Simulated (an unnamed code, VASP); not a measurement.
# CdO (Fm-3m): VASP beside the unnamed code, part 2 of 2

One calculation is typed for both programs; each brings its own data sets. How far apart do they land? The cell is taken from a series of runs on this material, whose earlier steps may have relaxed, scaled, displaced or heated it; both programs get it as it stands.

VASP 6.6.1 and the unnamed code.

So far. Step 2 (unnamed code: single point, HSE06): The run ends at a pressure of 1.43 GPa.

### 3. VASP: single point, HSE06

Level of this step: HSE06; plane waves and PAW (Cd, O) (VASP).

The same cell, functional, mesh and smearing now go to VASP, with its own data sets.

Lines of VASP's logs that name or quote its potential files are left out.

The run reads the wave functions of an earlier VASP run, which isn't shown here.

File INCAR:

```
SYSTEM = CdO
PREC = Accurate
ENCUT = 520
EDIFF = 1E-06
NELM = 100
ISMEAR = -1
SIGMA = 0.05
LREAL = .FALSE.
ALGO = Normal
LHFCALC = .TRUE.
AEXX = 0.25
GGA = PE
HFSCREEN = 0.208
LASPH = .TRUE.
NBANDS = 15
PRECFOCK = Fast
LORBIT = 11
LWAVE = .FALSE.
LCHARG = .FALSE.
KPAR = 8
ISIF = 2
```

File POSCAR:

```
CdO
1.0
    0.0000000000      2.3454722419      2.3454722419
    2.3454722419      0.0000000000      2.3454722419
    2.3454722419      2.3454722419      0.0000000000
Cd O
1 1
Direct
    0.0000000000      0.0000000000      0.0000000000
    0.5000000000      0.5000000000      0.5000000000
```

File KPOINTS:

```
Automatic mesh
0
Gamma
8 8 8
0 0 0
```

Potentials, in the order of the species: Cd and O (PBE family, release 64).

Started as:

```bash
mpirun -np 8 vasp_std
```

Numbers of over 12 decimals in the logs are rounded to 6 here.

The program printed:

```text
[banner, memory and clock lines left out]
running    8 mpi-ranks, on    1 nodes
 distrk:  each k-point on    1 cores,    8 groups
 distr:  one band on    1 cores,    1 groups

 POSCAR found type information on POSCAR CdO
 POSCAR found :  2 types and       2 ions
|                                                                             |
|           W    W    AA    RRRRR   N    N  II  N    N   GGGG   !!!           |
|           W    W   A  A   R    R  NN   N  II  NN   N  G    G  !!!           |
|           W    W  A    A  R    R  N N  N  II  N N  N  G       !!!           |
|           W WW W  AAAAAA  RRRRR   N  N N  II  N  N N  G  GGG   !            |
|           WW  WW  A    A  R   R   N   NN  II  N   NN  G    G                |
|           W    W  A    A  R    R  N    N  II  N    N   GGGG   !!!           |
|                                                                             |
|     For optimal performance we recommend to set                             |
|       NCORE = 2 up to number-of-cores-per-socket                            |
|     NCORE specifies how many cores store one orbital (NPAR=cpu/NCORE).      |
|     This setting can greatly improve the performance of VASP for DFT.       |
|     The default, NCORE=1 might be grossly inefficient on modern             |
|     multi-core architectures or massively parallel machines. Do your        |
|     Unfortunately you need to use the default for GW and RPA                |
|     calculations (for HF NCORE is supported but not extensively tested      |
|     yet).                                                                   |
|                                                                             |

 LDA part: xc-table for (Slater+PW92), standard interpolation
 found WAVECAR, reading the header
 POSCAR, INCAR and KPOINTS ok, starting setup
 FFT: planning ... GRIDC
 FFT: planning ... GRID_SOFT
 FFT: planning ... GRID
 reading WAVECAR
 the WAVECAR file was read successfully
 initial charge from wavefunction
 entering main loop
       N       E                     dE             d eps       ncg     rms          rms(c)
DAV:   1    -0.999317392928E+01   -0.99932E+01   -0.40995E-01   898   0.667E+00    0.135E+00
DAV:   2    -0.999632219932E+01   -0.31483E-02   -0.30379E-02   968   0.191E+00    0.838E-01
DAV:   3    -0.999422204388E+01    0.21002E-02   -0.37542E-03  1031   0.718E-01    0.510E-01
DAV:   4    -0.999385699034E+01    0.36505E-03   -0.43846E-04   982   0.323E-01    0.308E-01
DAV:   5    -0.999371458538E+01    0.14240E-03   -0.13202E-04   891   0.145E-01    0.182E-01
DAV:   6    -0.999367210664E+01    0.42479E-04   -0.20933E-05   912   0.481E-02    0.109E-01
DAV:   7    -0.999365738307E+01    0.14724E-04   -0.52004E-06   926   0.271E-02    0.656E-02
DAV:   8    -0.999365297447E+01    0.44086E-05   -0.22282E-06   898   0.175E-02    0.394E-02
DAV:   9    -0.999365153653E+01    0.14379E-05   -0.70494E-07   477   0.998E-03    0.238E-02
DAV:  10    -0.999365100335E+01    0.53318E-06   -0.26609E-07   477   0.613E-03
   1 F= -.99936510E+01 E0= -.99936499E+01  d E =-.224452E-05
```

From OUTCAR (step 3):

```text
ion  position               nearest neighbor table
   1  0.000  0.000  0.000-   2 2.35   2 2.35   2 2.35   2 2.35   2 2.35   2 2.35
   2  0.500  0.500  0.500-   1 2.35   1 2.35   1 2.35   1 2.35   1 2.35   1 2.35

  LATTYP: Found a face centered cubic cell.
 ALAT       =     4.6909444838

 Subroutine GETGRP returns: Found 48 space group operations
 (whereof 48 operations were pure point group operations)

The static configuration has the point symmetry O_h .

 Found     29 irreducible k-points:

   k-points           NKPTS =     29   k-points in BZ     NKDIM =    512   number of bands    NBANDS=     15

   dimension x,y,z NGX =    28 NGY =   28 NGZ =   28
   dimension x,y,z NGXF=    56 NGYF=   56 NGZF=   56

   ENCUT  =  520.0 eV  38.22 Ry    6.18 a.u.   6.17  6.17  6.17*2*pi/ulx,y,z

   NELECT =      18.0000    total number of electrons

 k-points in reciprocal lattice and weights: Automatic mesh
   0.00000000  0.00000000  0.00000000       0.002
   0.12500000  0.00000000  0.00000000       0.016
   0.25000000  0.00000000  0.00000000       0.016
   0.37500000  0.00000000  0.00000000       0.016
   0.50000000  0.00000000  0.00000000       0.008
   0.12500000  0.12500000  0.00000000       0.012
   0.25000000  0.12500000  0.00000000       0.047
   0.37500000  0.12500000  0.00000000       0.047
   0.50000000  0.12500000  0.00000000       0.047
[...]
-0.37500000  0.50000000  0.12500000       0.023
  -0.25000000  0.50000000  0.25000000       0.012

  exchange ACFDT corr.  =         0.00000000  see jH, gK, PRB 81, 115126

 average (electrostatic) potential at core
       1 -31.2194       2 -65.6765

 E-fermi :   1.5665

 k-point     1 :       0.0000    0.0000    0.0000
  band No.  band energies     occupation
    ...
      5      -6.2017      2.00000
      6      -6.2017      2.00000
      7      -0.3236      2.00000
      8      -0.3236      2.00000
      9      -0.3235      2.00000
     10       1.9414      0.00111
     11      17.6235      0.00000
     12      19.8646      0.00000
     13      19.8646      0.00000
     14      19.8646      0.00000
    ...

 k-point     2 :       0.1250    0.0000    0.0000
  band No.  band energies     occupation
    ...
      5      -6.2815      2.00000
      6      -6.2815      2.00000
      7      -1.3602      2.00000
      8      -0.1100      2.00000
      9      -0.1100      2.00000
     10       3.2209      0.00000
     11      15.8600      0.00000
     12      18.8486      0.00000
     13      18.8486      0.00000
     14      19.4524      0.00000
    ...

 k-point     3 :       0.2500    0.0000    0.0000
  band No.  band energies     occupation
    ...
      5      -6.1617      2.00000
      6      -6.1617      2.00000
      7      -2.5016      2.00000
      8       0.3818      2.00000
      9       0.3818      2.00000
     10       5.0789      0.00000
     11      13.0853      0.00000
     12      16.9088      0.00000
     13      16.9088      0.00000
     14      19.6899      0.00000
    ...

  Total        0.4944037      0.4944037      0.4944037     -0.0000000      0.0000000     -0.0000000
  in kB       30.6952633     30.6952633     30.6952633     -0.0000000      0.0000000     -0.0000000
  external PRESSURE =      30.6952633 kB  Pullay stress =       0.0000000 kB

  energy-cutoff  :      520.00
  volume of cell :       25.81
      direct lattice vectors                 reciprocal lattice vectors
     0.000000000  2.345472242  2.345472242    -0.213176686  0.213176686  0.213176686
     2.345472242  0.000000000  2.345472242     0.213176686 -0.213176686  0.213176686
     2.345472242  2.345472242  0.000000000     0.213176686  0.213176686 -0.213176686

 POSITION                                       TOTAL-FORCE (eV/Angst)
 -----------------------------------------------------------------------------------
      0.00000      0.00000      0.00000         0.000000      0.000000      0.000000
      2.34547      2.34547      2.34547        -0.000000     -0.000000     -0.000000
 -----------------------------------------------------------------------------------
    total drift:                                0.000009      0.000013      0.000012

  FREE ENERGIE OF THE ION-ELECTRON SYSTEM (eV)
  ---------------------------------------------------
  free  energy   TOTEN  =        -9.9936510034 eV

  energy  without entropy=       -9.9936487588  energy(sigma->0) =       -9.99364988

 total charge
# of ion       s       p       d       tot
------------------------------------------
    1        0.302   0.252   9.693  10.247
    2        1.570   3.407   0.000   4.977
--------------------------------------------------
tot          1.871   3.659   9.693  15.223

[... 3 further parts left out ...]
```

The gap is read on the k-mesh alone, so it is an upper bound where the band edges lie off the mesh. The PAW data sets were made with PBE, which is usual practice but a small mismatch for other functionals.

### 4. Comparison

Known differences besides the potentials themselves: exact exchange at q = 0 is treated differently, which shows on coarse meshes; VASP keeps PBE cores, the unnamed code makes them for the functional; the data sets hold 26 valence electrons in the unnamed code (on its PAW soft_1 files) and 18 in VASP; the cutoff is 420 eV in the unnamed code and 520 eV in VASP; VASP takes a coarser grid for exact exchange (PRECFOCK = Fast). Total energies have different zeros and are not compared.

Compared:

| quantity | unnamed code | VASP | difference |
| --- | --- | --- | --- |
| pressure (GPa) | 1.43 | 3.07 | -1.64 |
| gap on the k mesh (eV) | 0.918 | 0.893 | +0.025 |

A gap on the mesh is an upper bound, since the band edges may lie between its points.

### 5. What came out

| Quantity | Value |
| --- | --- |
| difference in pressure (single point, HSE06) | -1.6 GPa |

**Reading.** The difference in pressure is -1.6 GPa (single point, HSE06), beyond the 1 GPa picked in this series as the mark of a large difference. The data sets hold unlike numbers of valence electrons (26 in the unnamed code and 18 in VASP), so part of the differences may come from the potentials. What causes the difference of the single point, HSE06 pair stays open here. Such differences can come from data sets, numerical settings and the points named under the comparisons, not from the functional's error against experiment.

[Lines on the potential files, build, host, timing and source positions are cut from VASP's logs without a mark.]

[Logs are printed without paths, hosts, clocks, repeated set-up lines and the standing remarks that a program may print on its own settings, such as how far it seeks lower states.]

[Hosts, paths, dates, database ids (printed as entryN), source tags and the programs' standing remarks are cut or masked in the printed files.]

[VASP runs that did not converge can be left out without a line of their own.]
